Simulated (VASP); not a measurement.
# How plane-wave cutoff and speed settings change a VASP run on LaAl2

Aim: find what the plane-wave cutoff and speed settings change for LaAl2, and what they cost. The series runs use r2SCAN. The plane-wave cutoff tried: ENCUT = 140; ENCUT = 180; ENCUT = 220; ENCUT = 240; ENCUT = 280; ENCUT = 310; ENCUT = 380; ENCUT = 480. The speed settings tried: KPAR = 1, NCORE = 1; KPAR = 1, NCORE = 2; KPAR = 1, NCORE = 8; KPAR = 2, NCORE = 1; KPAR = 2, NCORE = 4; KPAR = 8, NCORE = 1; LREAL = Auto; NSIM = 1; NSIM = 8; ALGO = Fast; ISYM = 0; PREC = Normal; LPLANE = .FALSE.. The start is a computed cell from the Materials Project.

Program: VASP 6.6.1. Level of theory: r2SCAN; plane waves and PAW (La, Al). Results are calculated unless marked as measured.

Report form: the programs' logs are mostly left out.

## (1) The structure

It takes space group Fd-3m (No. 227, cubic). The conventional cell has a = 8.129 Å, b = 8.129 Å, c = 8.129 Å, α = 90.00°, β = 90.00°, γ = 90.00°. La has 12 Al at 3.37 Å and 4 La at 3.52 Å nearest. Nearest to Al lie 6 Al at 2.87 Å and 6 La at 3.37 Å. Farther neighbours are not listed.

As a file:

```xyz
6
Lattice="0.0000 4.0645 4.0645 4.0645 0.0000 4.0645 4.0645 4.0645 0.0000" Properties=species:S:1:pos:R:3 pbc="T T T"
La    0.0000    0.0000    0.0000
La    2.0322    2.0322    2.0322
Al    5.0806    5.0806    5.0806
Al    5.0806    3.0483    3.0483
Al    3.0483    5.0806    3.0483
Al    3.0483    3.0483    5.0806
```

## (2) Plane-wave cutoff: ENCUT = 140

The basis grows with ENCUT, and energy and stress both move with it. r2SCAN adds the kinetic-energy density, costs more than a GGA and is run with LASPH.

File INCAR:

```
SYSTEM = LaAl2
PREC = Accurate
ENCUT = 140
EDIFF = 1E-06
NELM = 100
ISMEAR = -1
SIGMA = 0.05
LREAL = .FALSE.
ALGO = Normal
METAGGA = R2SCAN
LASPH = .TRUE.
NBANDS = 23
LORBIT = 11
LWAVE = .FALSE.
LCHARG = .FALSE.
KPAR = 8
ISIF = 2
```

File POSCAR:

```
LaAl2
1.0
    0.0000000000      4.0644642176      4.0644642176
    4.0644642176      0.0000000000      4.0644642176
    4.0644642176      4.0644642176      0.0000000000
La Al
2 4
Direct
    0.0000000000      0.0000000000      0.0000000000
    0.2500000000      0.2500000000      0.2500000000
    0.6250000000      0.6250000000      0.6250000000
    0.1250000000      0.6250000000      0.6250000000
    0.6250000000      0.1250000000      0.6250000000
    0.6250000000      0.6250000000      0.1250000000
```

File KPOINTS:

```
Automatic mesh
0
Gamma
6 6 6
0 0 0
```

The projector-augmented-wave data sets are La and Al (PBE family, release 64).

The run is started by

```sh
mpirun -np 8 vasp_std
```

It took 8.8 s on 8 MPI ranks of Intel Xeon 6975P-C (Granite Rapids), shared host; peak memory 1.1 GiB; 62 s of CPU time.

The k-mesh is coarse for a metal. The PAW data sets were made with PBE, which is usual practice but a small mismatch for other functionals.

Numbers from this step:

- SCF cycles: 15
- electrons: 34
- bands: 23
- irreducible k-points: 16
- symmetry operations: 48
- free energy (TOTEN): -89.2342 eV
- energy at zero smearing: -89.2162 eV
- Fermi energy: 8.311 eV
- pressure: -9.935 GPa
- metallic: yes

The series starts at -14.8694 eV an atom and -9.94 GPa, after 15 cycles in 8.8 s.

## (3) Plane-wave cutoff: ENCUT = 180

Edit INCAR of step 2 so:

```diff
@@ -2,3 +2,3 @@
 PREC = Accurate
-ENCUT = 140
+ENCUT = 180
 EDIFF = 1E-06
```

POSCAR is that of step 2.

KPOINTS is that of step 2.

The run is started by

```sh
mpirun -np 8 vasp_std
```

Wall time 12 s (8 MPI ranks); peak memory 1.3 GiB.

Against the run before the energy moves by -46.53 meV an atom and the pressure by +8.66 GPa, after 15 cycles in 12 s.

## (4) Plane-wave cutoff: ENCUT = 220

Edit INCAR of step 3 so:

```diff
@@ -2,3 +2,3 @@
 PREC = Accurate
-ENCUT = 180
+ENCUT = 220
 EDIFF = 1E-06
```

POSCAR is that of step 3.

KPOINTS is that of step 3.

The run is started by

```sh
mpirun -np 8 vasp_std
```

The job ended after 12 s (8 MPI ranks; peak memory 1.3 GiB; 85 s of CPU time).

Against the run before the energy moves by -14.49 meV an atom and the pressure by +0.93 GPa, after 14 cycles in 12 s.

## (5) Plane-wave cutoff: ENCUT = 240

Edit INCAR of step 4 so:

```diff
@@ -2,3 +2,3 @@
 PREC = Accurate
-ENCUT = 220
+ENCUT = 240
 EDIFF = 1E-06
```

POSCAR is that of step 4.

KPOINTS is that of step 4.

The run is started by

```sh
mpirun -np 8 vasp_std
```

Elapsed: 14 s, on 8 MPI ranks; peak memory 1.4 GiB.

Against the run before the energy moves by -3.65 meV an atom and the pressure by -0.04 GPa, after 15 cycles in 14 s.

## (6) Plane-wave cutoff: ENCUT = 280

Edit INCAR of step 5 so:

```diff
@@ -2,3 +2,3 @@
 PREC = Accurate
-ENCUT = 240
+ENCUT = 280
 EDIFF = 1E-06
```

POSCAR is that of step 5.

KPOINTS is that of step 5.

The run is started by

```sh
mpirun -np 8 vasp_std
```

Elapsed: 13 s, on 8 MPI ranks; peak memory 1.6 GiB; 93 s of CPU time.

Against the run before the energy moves by -6.55 meV an atom while the pressure stays within 0.01 GPa, after 16 cycles in 13 s.

## (7) Plane-wave cutoff: ENCUT = 310

Edit INCAR of step 6 so:

```diff
@@ -2,3 +2,3 @@
 PREC = Accurate
-ENCUT = 280
+ENCUT = 310
 EDIFF = 1E-06
```

POSCAR is that of step 6.

KPOINTS is that of step 6.

The run is started by

```sh
mpirun -np 8 vasp_std
```

Elapsed: 20 s, on 8 MPI ranks; peak memory 1.9 GiB.

Against the run before the energy moves by -4.14 meV an atom and the pressure by +0.10 GPa, after 15 cycles in 20 s.

## (8) Plane-wave cutoff: ENCUT = 380

Edit INCAR of step 7 so:

```diff
@@ -2,3 +2,3 @@
 PREC = Accurate
-ENCUT = 310
+ENCUT = 380
 EDIFF = 1E-06
```

POSCAR is that of step 7.

KPOINTS is that of step 7.

The run is started by

```sh
mpirun -np 8 vasp_std
```

The job ended after 30 s (8 MPI ranks; peak memory 2.3 GiB; 3.6 min of CPU time).

Against the run before the energy moves by -3.90 meV an atom and the pressure by +0.21 GPa, after 17 cycles in 30 s.

## (9) Plane-wave cutoff: ENCUT = 480

Edit INCAR of step 8 so:

```diff
@@ -2,3 +2,3 @@
 PREC = Accurate
-ENCUT = 380
+ENCUT = 480
 EDIFF = 1E-06
```

POSCAR is that of step 8.

KPOINTS is that of step 8.

The run is started by

```sh
mpirun -np 8 vasp_std
```

The job ended after 35 s (8 MPI ranks; peak memory 2.5 GiB; 4.2 min of CPU time).

Against the run before the energy moves by -0.05 meV an atom and the pressure by -0.01 GPa, after 16 cycles in 35 s.

## (10) The plane-wave cutoff series as a table

This step: convergence of r2SCAN results with the cutoff; plane waves and PAW (VASP 6.6.1).

This step runs nothing: it gathers the runs above.

Differences are taken from the run with ENCUT = 480. Results of the series, by row:

```tsv
setting	status	energy less the reference (meV/atom)	pressure (GPa)	SCF cycles	wall time (s)
ENCUT = 140	converged	79.3	-9.935	15	8.8
ENCUT = 180	converged	32.78	-1.278	15	11.6
ENCUT = 220	converged	18.28	-0.3447	14	11.8
ENCUT = 240	converged	14.64	-0.3833	15	14.2
ENCUT = 280	converged	8.086	-0.3826	16	12.8
ENCUT = 310	converged	3.948	-0.2829	15	19.6
ENCUT = 380	converged	0.05163	-0.07258	17	30
ENCUT = 480	converged	0	-0.07806	16	35
```

## (11) Speed settings: KPAR = 1, NCORE = 1

This step: r2SCAN; plane waves and PAW (La, Al) (VASP 6.6.1).

KPAR splits the ranks over k-points and NCORE shares a band among ranks; these and NSIM or LPLANE change the time, not the physics, while LREAL, PREC, ALGO and ISYM can move both.

Edit INCAR of step 9 so:

```diff
@@ -2,3 +2,3 @@
 PREC = Accurate
-ENCUT = 480
+ENCUT = 400
 EDIFF = 1E-06
@@ -15,3 +15,4 @@
 LCHARG = .FALSE.
-KPAR = 8
+KPAR = 1
+NCORE = 1
 ISIF = 2
```

POSCAR is that of step 9.

KPOINTS is that of step 9.

The run is started by

```sh
mpirun -np 8 vasp_std
```

The job ended after 28 s (8 MPI ranks; peak memory 1.2 GiB; 3.3 min of CPU time).

Numbers from this step:

```
SCF cycles              : 18
bands                   : 24
free energy (TOTEN)     : -89.7106 eV
energy at zero smearing : -89.6927 eV
pressure                : -0.05844 GPa
```

The series starts at -14.9488 eV an atom and -0.06 GPa, after 18 cycles in 28 s.

## (12) Speed settings: KPAR = 1, NCORE = 2

Edit INCAR of step 11 so:

```diff
@@ -16,3 +16,3 @@
 KPAR = 1
-NCORE = 1
+NCORE = 2
 ISIF = 2
```

POSCAR is that of step 11.

KPOINTS is that of step 11.

The run is started by

```sh
mpirun -np 8 vasp_std
```

Wall time 26 s (8 MPI ranks); peak memory 1.1 GiB; 3.1 min of CPU time.

Against the first of the series the energy stays within 0.01 meV an atom and the pressure within 0.01 GPa, after 18 cycles in 26 s.

## (13) Speed settings: KPAR = 1, NCORE = 8

Edit INCAR of step 12 so:

```diff
@@ -16,3 +16,3 @@
 KPAR = 1
-NCORE = 2
+NCORE = 8
 ISIF = 2
```

POSCAR is that of step 12.

KPOINTS is that of step 12.

The run is started by

```sh
mpirun -np 8 vasp_std
```

Elapsed: 27 s, on 8 MPI ranks; peak memory 1.1 GiB.

Against the first of the series the energy stays within 0.01 meV an atom and the pressure within 0.01 GPa, after 17 cycles in 27 s.

## (14) Speed settings: KPAR = 2, NCORE = 1

Edit INCAR of step 13 so:

```diff
@@ -15,4 +15,4 @@
 LCHARG = .FALSE.
-KPAR = 1
-NCORE = 8
+KPAR = 2
+NCORE = 1
 ISIF = 2
```

POSCAR is that of step 13.

KPOINTS is that of step 13.

The run is started by

```sh
mpirun -np 8 vasp_std
```

The job ended after 27 s (8 MPI ranks; peak memory 1.4 GiB; 3.2 min of CPU time).

Against the first of the series the energy stays within 0.01 meV an atom and the pressure within 0.01 GPa, after 18 cycles in 27 s.

## (15) Speed settings: KPAR = 2, NCORE = 4

Edit INCAR of step 14 so:

```diff
@@ -16,3 +16,3 @@
 KPAR = 2
-NCORE = 1
+NCORE = 4
 ISIF = 2
```

POSCAR is that of step 14.

KPOINTS is that of step 14.

The run is started by

```sh
mpirun -np 8 vasp_std
```

Run time: 25 s. Hardware: 8 MPI ranks; peak memory 1.3 GiB; 3.1 min of CPU time.

Against the first of the series the energy stays within 0.01 meV an atom and the pressure within 0.01 GPa, after 17 cycles in 25 s.

## (16) Speed settings: KPAR = 8, NCORE = 1

Edit INCAR of step 15 so:

```diff
@@ -15,4 +15,4 @@
 LCHARG = .FALSE.
-KPAR = 2
-NCORE = 4
+KPAR = 8
+NCORE = 1
 ISIF = 2
```

POSCAR is that of step 15.

KPOINTS is that of step 15.

The run is started by

```sh
mpirun -np 8 vasp_std
```

Elapsed: 31 s, on 8 MPI ranks; peak memory 2.3 GiB.

Against the first of the series the energy stays within 0.01 meV an atom and the pressure within 0.01 GPa, after 17 cycles in 31 s.

## (17) Speed settings: LREAL = Auto

Edit INCAR of step 16 so:

```diff
@@ -7,3 +7,3 @@
 SIGMA = 0.05
-LREAL = .FALSE.
+LREAL = Auto
 ALGO = Normal
@@ -16,3 +16,2 @@
 KPAR = 8
-NCORE = 1
 ISIF = 2
```

POSCAR is that of step 16.

KPOINTS is that of step 16.

The run is started by

```sh
mpirun -np 8 vasp_std
```

Elapsed: 36 s, on 8 MPI ranks; peak memory 2.4 GiB; 4.4 min of CPU time.

Against the first of the series the energy moves by -0.12 meV an atom while the pressure stays within 0.01 GPa, after 17 cycles in 36 s.

## (18) Speed settings: NSIM = 1

Edit INCAR of step 17 so:

```diff
@@ -7,3 +7,3 @@
 SIGMA = 0.05
-LREAL = Auto
+LREAL = .FALSE.
 ALGO = Normal
@@ -17 +17,2 @@
 ISIF = 2
+NSIM = 1
```

POSCAR is that of step 17.

KPOINTS is that of step 17.

The run is started by

```sh
mpirun -np 8 vasp_std
```

Run time: 25 s. Hardware: 8 MPI ranks; peak memory 2.2 GiB.

Against the first of the series the energy stays within 0.01 meV an atom and the pressure within 0.01 GPa, after 16 cycles in 25 s.

## (19) Speed settings: NSIM = 8

Edit INCAR of step 18 so:

```diff
@@ -17,2 +17,2 @@
 ISIF = 2
-NSIM = 1
+NSIM = 8
```

POSCAR is that of step 18.

KPOINTS is that of step 18.

The run is started by

```sh
mpirun -np 8 vasp_std
```

Wall time 23 s (8 MPI ranks); peak memory 2.4 GiB.

Against the first of the series the energy stays within 0.01 meV an atom and the pressure within 0.01 GPa, after 15 cycles in 23 s.

## (20) Speed settings: ALGO = Fast

Edit INCAR of step 19 so:

```diff
@@ -8,3 +8,3 @@
 LREAL = .FALSE.
-ALGO = Normal
+ALGO = Fast
 METAGGA = R2SCAN
@@ -17,2 +17 @@
 ISIF = 2
-NSIM = 8
```

POSCAR is that of step 19.

KPOINTS is that of step 19.

The run is started by

```sh
mpirun -np 8 vasp_std
```

The job ended after 68 s (8 MPI ranks; peak memory 2.4 GiB; 8.4 min of CPU time).

Against the first of the series the energy moves by +0.01 meV an atom and the pressure by -0.02 GPa, after 34 cycles in 68 s.

## (21) Speed settings: ISYM = 0

Edit INCAR of step 20 so:

```diff
@@ -8,3 +8,3 @@
 LREAL = .FALSE.
-ALGO = Fast
+ALGO = Normal
 METAGGA = R2SCAN
@@ -17 +17,2 @@
 ISIF = 2
+ISYM = 0
```

POSCAR is that of step 20.

KPOINTS is that of step 20.

The run is started by

```sh
mpirun -np 8 vasp_std
```

Run time: 1.8 min. Hardware: 8 MPI ranks; peak memory 3.5 GiB; 13 min of CPU time.

Against the first of the series the energy stays within 0.01 meV an atom and the pressure within 0.01 GPa, after 18 cycles in 1.8 min.

## (22) Speed settings: PREC = Normal

Edit INCAR of step 21 so:

```diff
@@ -1,3 +1,3 @@
 SYSTEM = LaAl2
-PREC = Accurate
+PREC = Normal
 ENCUT = 400
@@ -17,2 +17 @@
 ISIF = 2
-ISYM = 0
```

POSCAR is that of step 21.

KPOINTS is that of step 21.

The run is started by

```sh
mpirun -np 8 vasp_std
```

Wall time 21 s (8 MPI ranks); peak memory 1.6 GiB.

Against the first of the series the energy moves by +0.08 meV an atom and the pressure by +0.02 GPa, after 28 cycles in 21 s.

## (23) Speed settings: LPLANE off

Edit INCAR of step 22 so:

```diff
@@ -1,3 +1,3 @@
 SYSTEM = LaAl2
-PREC = Normal
+PREC = Accurate
 ENCUT = 400
@@ -17 +17,2 @@
 ISIF = 2
+LPLANE = .FALSE.
```

POSCAR is that of step 22.

KPOINTS is that of step 22.

The run is started by

```sh
mpirun -np 8 vasp_std
```

Run time: 25 s. Hardware: 8 MPI ranks; peak memory 2.2 GiB; 3.1 min of CPU time.

Against the first of the series the energy stays within 0.01 meV an atom and the pressure within 0.01 GPa, after 17 cycles in 25 s.

## (24) The speed settings series as a table

This step: convergence of r2SCAN results with the speed; plane waves and PAW (VASP 6.6.1).

This step runs nothing: it gathers the runs above.

Differences are taken from the run with PREC = Normal. Results of the series, by row:

```tsv
setting	status	energy less the reference (meV/atom)	pressure (GPa)	SCF cycles	wall time (s)
KPAR = 1, NCORE = 1	converged	-0.07909	-0.05844	18	28
KPAR = 1, NCORE = 2	converged	-0.07909	-0.05844	18	26
KPAR = 1, NCORE = 8	converged	-0.07905	-0.06033	17	27
KPAR = 2, NCORE = 1	converged	-0.07909	-0.05844	18	27
KPAR = 2, NCORE = 4	converged	-0.07905	-0.06033	17	25
KPAR = 8, NCORE = 1	converged	-0.07905	-0.06033	17	31
LREAL = Auto	converged	-0.2035	-0.06175	17	36
NSIM = 1	converged	-0.07888	-0.05769	16	25
NSIM = 8	converged	-0.07908	-0.06267	15	23
ALGO = Fast	converged	-0.0642	-0.07444	34	68
ISYM = 0	converged	-0.07936	-0.05932	18	106
PREC = Normal	converged	0	-0.04108	28	21
LPLANE = .FALSE.	converged	-0.07905	-0.06033	17	25
```

## (25) Outcome

```yaml
plane_wave_cutoff_from_which_the_energy_stays_within_10_mev_atom_of_the_reference: ENCUT = 280
plane_wave_cutoff_from_which_the_energy_stays_within_1_mev_atom_of_the_reference: ENCUT = 380
plane_wave_cutoff_from_which_the_pressure_stays_within_0p2_gpa_of_the_reference: ENCUT = 380
spread_of_the_pressure_over_the_plane_wave_cutoff: 9.86 GPa
spread_of_the_energy_over_the_plane_wave_cutoff: 79.3 meV/atom
fastest_of_the_speed_settings: PREC = Normal (21 s)
slowest_of_the_speed_settings: ISYM = 0 (1.8 min)
spread_of_the_pressure_over_the_speed_settings: 0.0334 GPa
spread_of_the_energy_over_the_speed_settings: 0.203 meV/atom
```

In words: From ENCUT = 380 on, the energy stays within 1 meV an atom of the reference, at 86 % of its time. The pressure holds within 0.2 GPa from ENCUT = 380 on. These cutoffs are 0.6 to 2 times the default of the data sets, about 240 eV; at the default the run is off by +14.6 meV an atom, -0.31 GPa, and at 1.3 times by +3.9 meV an atom, -0.20 GPa. Energy differences between like cells converge faster than these totals. Among the speed settings, LREAL = Auto moves the energy most against PREC = Normal (-0.2 meV an atom), and ALGO = Fast the pressure (-0.03 GPa). No setting beats the 21 s of PREC = Normal by a fifth or more; the slowest converged run is ISYM = 0, at 1.8 min. On a shared host such times are rough. Differences are taken from the run with ENCUT = 480, which is itself not the exact limit. Forces vanish by symmetry in this cell, so the series can't test them. The runs at ENCUT = 140; ENCUT = 180 are over 30 meV an atom or 2 GPa off and describe the material poorly.

[Lines on the potential files, build, host, timing and source positions are cut from VASP's logs without a mark.]

[Logs are printed without paths, hosts, clocks, repeated set-up lines and the standing remarks that a program may print on its own settings, such as how far it seeks lower states.]

[Hosts, paths, dates, database ids (printed as entryN), source tags and the programs' standing remarks are cut or masked in the printed files.]

[A measured line is paired with the nearest computed mode of its activity, which favours agreement.]

[In band tables of VASP the shares of atoms and orbitals are scaled to a sum of 1 inside the atoms' spheres.]
